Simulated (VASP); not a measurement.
# ScPd (Pm-3m) in VASP: notebook

The runs below take ScPd through relaxation of the atoms, with r2SCAN.

Program: VASP 6.6.1. These are calculated values, not measurements. Logs are shortened: lines on timing, memory, paths and dates and some standing lists are left out, and cuts for length are marked.

**1. The cell of the first run**

It takes space group Pm-3m (No. 221, cubic). The conventional cell has a = 3.341 Å, b = 3.341 Å, c = 3.341 Å, α = 90.00°, β = 90.00°, γ = 90.00°. Sc (site symmetry m-3m) has 8 Pd at 2.89 Å and 6 Sc at 3.34 Å within 3.8 Å. Pd (site symmetry m-3m) has 8 Sc at 2.89 Å and 6 Pd at 3.34 Å within 3.8 Å.

**2. Relaxation of the atoms, r2SCAN**

The input, POSCAR:

```
ScPd
1.0
    3.3414028400      0.0000000000      0.0000000000
    0.0000000000      3.3414028400      0.0000000000
    0.0000000000      0.0000000000      3.3414028400
Sc Pd
1 1
Direct
    0.5000000000      0.5000000000      0.5000000000
    0.0000000000      0.0000000000      0.0000000000
```

The input, INCAR.step1:

```
SYSTEM = ScPd
PREC = Accurate
ENCUT = 520
ISMEAR = -1
SIGMA = 0.1
LREAL = .False.
LASPH = .True.
NELM = 80
GGA = PE
ALGO = Normal
EDIFF = 1E-4
LWAVE = .True.
LCHARG = .False.
```

The input, INCAR.step2:

```
SYSTEM = ScPd
PREC = Accurate
ENCUT = 520
EDIFF = 1E-6
ISMEAR = -1
SIGMA = 0.1
LREAL = .False.
LASPH = .True.
NELM = 80
ALGO = Normal
ISIF = 2
LWAVE = .False.
LCHARG = .False.
METAGGA = R2SCAN
LMIXTAU = .True.
IBRION = 2
NSW = 50
EDIFFG = -0.01
ISTART = 1
```

The input, KPOINTS:

```
Automatic mesh
0
Gamma
  10 10 10
  0 0 0
```

Potentials or basis: VASP PAW PBE potentials, release 64 (Sc_sv, Pd).

Run with:

```sh
$ cat potpaw_PBE.64/Sc_sv/POTCAR potpaw_PBE.64/Pd/POTCAR > POTCAR
$ cp INCAR.step1 INCAR
$ mpirun -np 1 vasp_std > vasp.out
$ cp INCAR.step2 INCAR
$ mpirun -np 1 vasp_std > vasp.out
```

OUTCAR:

```text
SYSTEM = ScPd
   PREC = Accurate
   ENCUT = 520
   EDIFF = 1E-6
   ISMEAR = -1
   LREAL = .False.
   LASPH = .True.
   NELM = 80
   ISIF = 2
   METAGGA = R2SCAN
   IBRION = 2
   NSW = 50
   EDIFFG = -0.01
   ISTART = 1

 ion  position               nearest neighbor table
   1  0.500  0.500  0.500-   2 2.89   2 2.89   2 2.89   2 2.89   2 2.89   2 2.89   2 2.89   2 2.89

   2  0.000  0.000  0.000-   1 2.89   1 2.89   1 2.89   1 2.89   1 2.89   1 2.89   1 2.89   1 2.89

  LATTYP: Found a simple cubic cell.
 ALAT       =     3.3414028400

  Lattice vectors:

 A1 = (   3.3414028400,   0.0000000000,   0.0000000000)
 A2 = (   0.0000000000,   3.3414028400,   0.0000000000)
 A3 = (   0.0000000000,   0.0000000000,   3.3414028400)

Analysis of symmetry for initial positions (statically):
=====================================================================
 Subroutine PRICEL returns:
 Original cell was already a primitive cell.

 Routine SETGRP: Setting up the symmetry group for a
 simple cubic supercell.

 Subroutine GETGRP returns: Found 48 space group operations
 (whereof 48 operations were pure point group operations)
 out of a pool of 48 trial point group operations.

The static configuration has the point symmetry O_h .

Analysis of symmetry for dynamics (positions and initial velocities):
=====================================================================
 Subroutine PRICEL returns:
 Original cell was already a primitive cell.

 Routine SETGRP: Setting up the symmetry group for a
 simple cubic supercell.

 Subroutine GETGRP returns: Found 48 space group operations
 (whereof 48 operations were pure point group operations)
 out of a pool of 48 trial point group operations.

The dynamic configuration has the point symmetry O_h .

 Subroutine INISYM returns: Found 48 space group operations
 (whereof 48 operations are pure point group operations),
 and found     1 'primitive' translations

----------------------------------------------------------------------------------------

                                     Primitive cell

  volume of cell :      37.3067

  direct lattice vectors                    reciprocal lattice vectors
     3.341402840  0.000000000  0.000000000     0.299275498  0.000000000  0.000000000
     0.000000000  3.341402840  0.000000000     0.000000000  0.299275498  0.000000000
     0.000000000  0.000000000  3.341402840     0.000000000  0.000000000  0.299275498

  length of vectors
     3.341402840  3.341402840  3.341402840     0.299275498  0.299275498  0.299275498

[... 88 lines left out ...]
   POTIM  = 0.5000    time-step for ionic-motion
   TEBEG  =    0.0;   TEEND  =   0.0 temperature during run
   PSTRESS=    0.0 pullay stress
   NELECT =      21.0000    total number of electrons
   NUPDOWN=      -1.0000    fix difference up-down
   EMIN   =  10.00;   EMAX   =-10.00  energy-range for DOS
   EFERMI =   0.00;   METHOD = LEGACY
   ISMEAR =    -1;   SIGMA  =   0.10  broadening in eV -4-tet -1-fermi 0-gaus
   EFERMI_NEDOS =   21; number of points for ismear=-14 and -15
   IALGO  =     38    algorithm
   IMIX   =      4    mixing-type and parameters
     AMIX     =   0.40;   BMIX     =  1.00
     AMIX_MAG =   1.60;   BMIX_MAG =  1.00
  volume/ion in A,a.u.               =      18.65       125.88
  Fermi-wavevector in a.u.,A,eV,Ry     =   1.351717  2.554375 24.859731  1.827139
  Thomas-Fermi vector in A             =   2.479116
   LORBIT       =      0    0 simple, 1 ext, 2 COOP (PROOUT), +10 PAW based schemes
   METAGGA = R2SCAN    functional components
   LHFCALC =     F    Hartree Fock is set to
   AEXX    =    0.0000 exact exchange contribution
   IVDW    =     0    specifies the selected vdW correction
   LEPSILON=     F    determine dielectric tensor
   LRPA    =     F    only Hartree local field effects (RPA)
 conjugate gradient relaxation of ions
 non-spin polarized calculation
  energy-cutoff  :      520.00
  volume of cell :       37.31
 maximum number of plane-waves:      1024
 NGX is ok and might be reduce to    28
   NGX = 13   NGY = 13   NGZ = 13

 number of electron      20.9999997 magnetization

 Free energy of the ion-electron system (eV)
  ---------------------------------------------------
  ext. energy  EPLUGINS =         0.00000000
  ---------------------------------------------------
  free energy    TOTEN  =       -36.15903404 eV

  energy without entropy =      -36.10558114  energy(sigma->0) =      -36.13230759

 E-fermi :   6.9087     XC(G=0): -12.3226

 val. band max:        6.8485303695   @ k =   0.5000   0.4000   0.3000
 cond. band min:       6.9135116868   @ k =   0.4000   0.2000   0.2000
 fundamental gap:      0.0649813173
 Fermi energy:         6.9087080762

 k-point     1 :       0.0000    0.0000    0.0000
  band No.  band energies     occupation
      1     -45.2900      2.00000
      2     -22.8450      2.00000
      3     -22.8449      2.00000
      4     -22.8449      2.00000
      5      -0.0293      2.00000
      6       2.2527      2.00000
      7       2.2527      2.00000
      8       4.0111      2.00000
      9       4.0111      2.00000
     10       4.0111      2.00000
     11       8.1810      0.00001
     12       8.1810      0.00001
     13      10.1310      0.00000
     14      10.1310      0.00000
[... 377 lines left out ...]
      1     -45.2767      2.00000
      2     -22.9600      2.00000
      3     -22.8524      2.00000
      4     -22.8517      2.00000
      5       1.5971      2.00000
      6       2.7724      2.00000
      7       3.0257      2.00000
      8       3.6927      2.00000
      9       3.7767      2.00000
     10       4.0514      2.00000
     11       7.6692      0.00100
     12       7.7443      0.00047
     13       8.7172      0.00000
     14       8.7689      0.00000

 [... further k-points ...]
[... 5 lines left out ...]
  --------------------------------------------------------------------------------------
  -------------------------------------------------------------------------------------
  Total       -0.9420429     -0.9420429     -0.9420429     -0.0000000      0.0000000     -0.0000000
  in kB      -40.4570985    -40.4570985    -40.4570985     -0.0000000      0.0000000     -0.0000000
  external PRESSURE =     -40.4570985 kB  Pullay stress =       0.0000000 kB

 VOLUME and BASIS-vectors are now :
 -----------------------------------------------------------------------------
  energy-cutoff  :      520.00
  volume of cell :       37.31
      direct lattice vectors                 reciprocal lattice vectors
     3.341402840  0.000000000  0.000000000     0.299275498  0.000000000  0.000000000
     0.000000000  3.341402840  0.000000000     0.000000000  0.299275498  0.000000000
     0.000000000  0.000000000  3.341402840     0.000000000  0.000000000  0.299275498

 POSITION                                       TOTAL-FORCE (eV/Angst)
 -----------------------------------------------------------------------------------
      1.67070      1.67070      1.67070         0.000000      0.000000      0.000000
      0.00000      0.00000      0.00000         0.000000      0.000000      0.000000
 -----------------------------------------------------------------------------------
    total drift:                                0.000000      0.000000      0.000000

  FREE ENERGIE OF THE ION-ELECTRON SYSTEM (eV)
  ---------------------------------------------------
  free  energy   TOTEN  =       -36.1590340395 eV

  energy  without entropy=      -36.1055811373  energy(sigma->0) =      -36.13230759

 reached required accuracy - stopping structural energy minimisation
```

Run time: 3 min. Hardware: 1 thread of Oxide Virtual Turin-like, shared host; peak memory 0.15 GiB.

What came out:

```
Free energy             : -36.1590 eV
Pressure after relaxing : -4.0 GPa
```

Final structure:
```
Sc Pd
1.0
     3.34140    0.00000    0.00000
     0.00000    3.34140    0.00000
     0.00000    0.00000    3.34140
Sc Pd
1 1
Cartesian
  1.6707 1.6707 1.6707
  0.0000 0.0000 0.0000
```

Levels at points of the mesh, in eV from the Fermi level:
```
           k point  band 6  band 7  band 8  band 9  band 10  band 11  band 12  band 13  band 14
(0.00, 0.00, 0.00)   -4.66   -4.66   -2.90   -2.90    -2.90     1.27     1.27     3.22     3.22
(0.50, 0.00, 0.00)   -3.98   -3.21   -3.21   -3.05    -2.64    -0.84     0.24     1.40     1.40
(0.50, 0.50, 0.00)   -4.63   -3.65   -3.65   -2.04    -0.58     0.49     0.49     1.73     3.04
(0.50, 0.50, 0.50)   -4.05   -4.05   -2.00   -2.00    -1.09    -1.09    -1.09     3.67     3.67
```

Caveat: the relaxation stopped at its first step, so nothing moved; the PAW data sets were made with another functional, which shifts forces and pressure a little.

**3. Relaxation of the atoms, r2SCAN**

This run uses another cell than the first one, of 19.01 Å³/atom, 1.019 times its volume.

The input, POSCAR:

```
ScPd
1.0
    3.3626862300      0.0000000000      0.0000000000
    0.0000000000      3.3626862300      0.0000000000
    0.0000000000      0.0000000000      3.3626862300
Sc Pd
1 1
Direct
    0.5000000000      0.5000000000      0.5000000000
    0.0000000000      0.0000000000      0.0000000000
```

The input, INCAR.step1:

```
SYSTEM = ScPd
PREC = Accurate
ENCUT = 520
ISMEAR = -1
SIGMA = 0.1
LREAL = .FALSE.
LASPH = .TRUE.
NELM = 80
GGA = PE
ALGO = Normal
EDIFF = 1E-4
LWAVE = .TRUE.
LCHARG = .FALSE.
```

The input, INCAR.step2:

```
SYSTEM = ScPd
PREC = Accurate
ENCUT = 520
EDIFF = 1E-6
ISMEAR = -1
SIGMA = 0.1
LREAL = .FALSE.
LASPH = .TRUE.
NELM = 80
ALGO = Normal
ISIF = 2
LWAVE = .FALSE.
LCHARG = .FALSE.
METAGGA = R2SCAN
LMIXTAU = .TRUE.
IBRION = 2
NSW = 50
EDIFFG = -0.01
ISTART = 1
```

The input, KPOINTS:

```
regular mesh
0
G
  10 10 10
  0 0 0
```

Potentials or basis: VASP PAW PBE potentials, release 64 (Sc_sv, Pd).

Run with:

```sh
$ cat potpaw_PBE.64/Sc_sv/POTCAR potpaw_PBE.64/Pd/POTCAR > POTCAR
$ cp INCAR.step1 INCAR
$ mpirun -np 1 vasp_std > vasp.out
$ cp INCAR.step2 INCAR
$ mpirun -np 1 vasp_std > vasp.out
```

OUTCAR:

```text
SYSTEM = ScPd
   PREC = Accurate
   ENCUT = 520
   EDIFF = 1E-6
   ISMEAR = -1
   LREAL = .FALSE.
   LASPH = .TRUE.
   NELM = 80
   ISIF = 2
   METAGGA = R2SCAN
   IBRION = 2
   NSW = 50
   EDIFFG = -0.01
   ISTART = 1

 ion  position               nearest neighbor table
   1  0.500  0.500  0.500-   2 2.91   2 2.91   2 2.91   2 2.91   2 2.91   2 2.91   2 2.91   2 2.91

   2  0.000  0.000  0.000-   1 2.91   1 2.91   1 2.91   1 2.91   1 2.91   1 2.91   1 2.91   1 2.91

  LATTYP: Found a simple cubic cell.
 ALAT       =     3.3626862300

  Lattice vectors:

 A1 = (   3.3626862300,   0.0000000000,   0.0000000000)
 A2 = (   0.0000000000,   3.3626862300,   0.0000000000)
 A3 = (   0.0000000000,   0.0000000000,   3.3626862300)

Analysis of symmetry for initial positions (statically):
=====================================================================
 Subroutine PRICEL returns:
 Original cell was already a primitive cell.

 Routine SETGRP: Setting up the symmetry group for a
 simple cubic supercell.

 Subroutine GETGRP returns: Found 48 space group operations
 (whereof 48 operations were pure point group operations)
 out of a pool of 48 trial point group operations.

The static configuration has the point symmetry O_h .

Analysis of symmetry for dynamics (positions and initial velocities):
=====================================================================
 Subroutine PRICEL returns:
 Original cell was already a primitive cell.

 Routine SETGRP: Setting up the symmetry group for a
 simple cubic supercell.

 Subroutine GETGRP returns: Found 48 space group operations
 (whereof 48 operations were pure point group operations)
 out of a pool of 48 trial point group operations.

The dynamic configuration has the point symmetry O_h .

 Subroutine INISYM returns: Found 48 space group operations
 (whereof 48 operations are pure point group operations),
 and found     1 'primitive' translations

[... 120 lines left out ...]
   LHFCALC =     F    Hartree Fock is set to
   AEXX    =    0.0000 exact exchange contribution
   IVDW    =     0    specifies the selected vdW correction
   LEPSILON=     F    determine dielectric tensor
   LRPA    =     F    only Hartree local field effects (RPA)
 conjugate gradient relaxation of ions
 non-spin polarized calculation
  energy-cutoff  :      520.00
  volume of cell :       38.02
 maximum number of plane-waves:      1064
 NGX is ok and might be reduce to    28
   NGX = 13   NGY = 13   NGZ = 13

 number of electron      21.0000000 magnetization

 Free energy of the ion-electron system (eV)
  ---------------------------------------------------
  ext. energy  EPLUGINS =         0.00000000
  ---------------------------------------------------
  free energy    TOTEN  =       -36.13697422 eV

  energy without entropy =      -36.08341048  energy(sigma->0) =      -36.11019235

 E-fermi :   6.7036     XC(G=0): -12.2162

 val. band max:        6.7033391535   @ k =   0.4000   0.2000   0.2000
 cond. band min:       6.7226681788   @ k =   0.5000   0.4000   0.0000
 fundamental gap:      0.0193290253
 Fermi energy:         6.7036391139

 k-point     1 :       0.0000    0.0000    0.0000
  band No.  band energies     occupation
      1     -45.5439      2.00000
      2     -23.0985      2.00000
      3     -23.0985      2.00000
      4     -23.0985      2.00000
      5      -0.1452      2.00000
      6       2.1643      2.00000
      7       2.1643      2.00000
      8       3.8668      2.00000
      9       3.8668      2.00000
     10       3.8668      2.00000
     11       7.9568      0.00001
     12       7.9568      0.00001
     13       9.8573      0.00000
     14       9.8573      0.00000
[... 377 lines left out ...]
      1     -45.5318      2.00000
      2     -23.2054      2.00000
      3     -23.1053      2.00000
      4     -23.1047      2.00000
      5       1.4612      2.00000
      6       2.6695      2.00000
      7       2.9071      2.00000
      8       3.5556      2.00000
      9       3.6376      2.00000
     10       3.9048      2.00000
     11       7.4454      0.00120
     12       7.5388      0.00047
     13       8.4871      0.00000
     14       8.5371      0.00000

 [... further k-points ...]
[... 5 lines left out ...]
  --------------------------------------------------------------------------------------
  -------------------------------------------------------------------------------------
  Total       -1.4002830     -1.4002830     -1.4002830     -0.0000000     -0.0000000      0.0000000
  in kB      -59.0020858    -59.0020858    -59.0020858     -0.0000000     -0.0000000      0.0000000
  external PRESSURE =     -59.0020858 kB  Pullay stress =       0.0000000 kB

 VOLUME and BASIS-vectors are now :
 -----------------------------------------------------------------------------
  energy-cutoff  :      520.00
  volume of cell :       38.02
      direct lattice vectors                 reciprocal lattice vectors
     3.362686230  0.000000000  0.000000000     0.297381299  0.000000000  0.000000000
     0.000000000  3.362686230  0.000000000     0.000000000  0.297381299  0.000000000
     0.000000000  0.000000000  3.362686230     0.000000000  0.000000000  0.297381299

 POSITION                                       TOTAL-FORCE (eV/Angst)
 -----------------------------------------------------------------------------------
      1.68134      1.68134      1.68134         0.000000      0.000000      0.000000
      0.00000      0.00000      0.00000         0.000000      0.000000      0.000000
 -----------------------------------------------------------------------------------
    total drift:                                0.000000      0.000000      0.000000

  FREE ENERGIE OF THE ION-ELECTRON SYSTEM (eV)
  ---------------------------------------------------
  free  energy   TOTEN  =       -36.1369742204 eV

  energy  without entropy=      -36.0834104813  energy(sigma->0) =      -36.11019235

 reached required accuracy - stopping structural energy minimisation
```

OUTCAR.step1:

```text
SYSTEM = ScPd
   PREC = Accurate
   ENCUT = 520
   ISMEAR = -1
   LREAL = .FALSE.
   LASPH = .TRUE.
[... 630 lines left out ...]
      1.68134      1.68134      1.68134         0.000000      0.000000      0.000000
      0.00000      0.00000      0.00000         0.000000      0.000000      0.000000
 -----------------------------------------------------------------------------------
    total drift:                                0.000000      0.000000      0.000000

  FREE ENERGIE OF THE ION-ELECTRON SYSTEM (eV)
  ---------------------------------------------------
  free  energy   TOTEN  =       -13.2380104178 eV

  energy  without entropy=      -13.1796746517  energy(sigma->0) =      -13.20884253
```

OSZICAR.step1:

```text
N       E                     dE             d eps       ncg     rms          rms(c)
DAV:   1     0.224554755081E+03    0.22455E+03   -0.10394E+04  1592   0.151E+03
DAV:   2     0.315277722315E+01   -0.22140E+03   -0.21769E+03  1650   0.457E+02
DAV:   3    -0.144393022687E+02   -0.17592E+02   -0.16957E+02  2526   0.121E+02
DAV:   4    -0.147219739895E+02   -0.28267E+00   -0.28200E+00  1942   0.171E+01
DAV:   5    -0.147288260955E+02   -0.68521E-02   -0.68513E-02  2282   0.227E+00    0.725E+00
DAV:   6    -0.134504891914E+02    0.12783E+01   -0.35551E+00  2442   0.255E+01    0.345E+00
DAV:   7    -0.133014260156E+02    0.14906E+00   -0.12487E+00  1574   0.998E+00    0.146E+00
DAV:   8    -0.132428500782E+02    0.58576E-01   -0.31461E-01  2556   0.629E+00    0.623E-01
DAV:   9    -0.132403752334E+02    0.24748E-02   -0.50568E-02  2198   0.364E+00    0.337E-01
DAV:  10    -0.132379840233E+02    0.23912E-02   -0.12606E-02  2372   0.155E+00    0.498E-02
DAV:  11    -0.132381002564E+02   -0.11623E-03   -0.71043E-04  2288   0.334E-01    0.631E-02
DAV:  12    -0.132380104178E+02    0.89839E-04   -0.48857E-04  1862   0.313E-01
   1 F= -.13238010E+02 E0= -.13208843E+02  d E =-.583358E-01
```

Wall time 2.7 min (1 thread of Oxide Virtual Turin-like, shared host); peak memory 0.15 GiB.

What came out:

| Quantity | Value |
| --- | --- |
| Free energy | -36.1370 eV |
| Pressure after relaxing | -5.9 GPa |

Final structure:
```xyz
2
Lattice="3.3627 0.0000 0.0000 0.0000 3.3627 0.0000 0.0000 0.0000 3.3627" Properties=species:S:1:pos:R:3 pbc="T T T"
Sc    1.6813    1.6813    1.6813
Pd    0.0000    0.0000    0.0000
```

Caveat: the relaxation stopped at its first step, so nothing moved; the PAW data sets were made with another functional, which shifts forces and pressure a little.
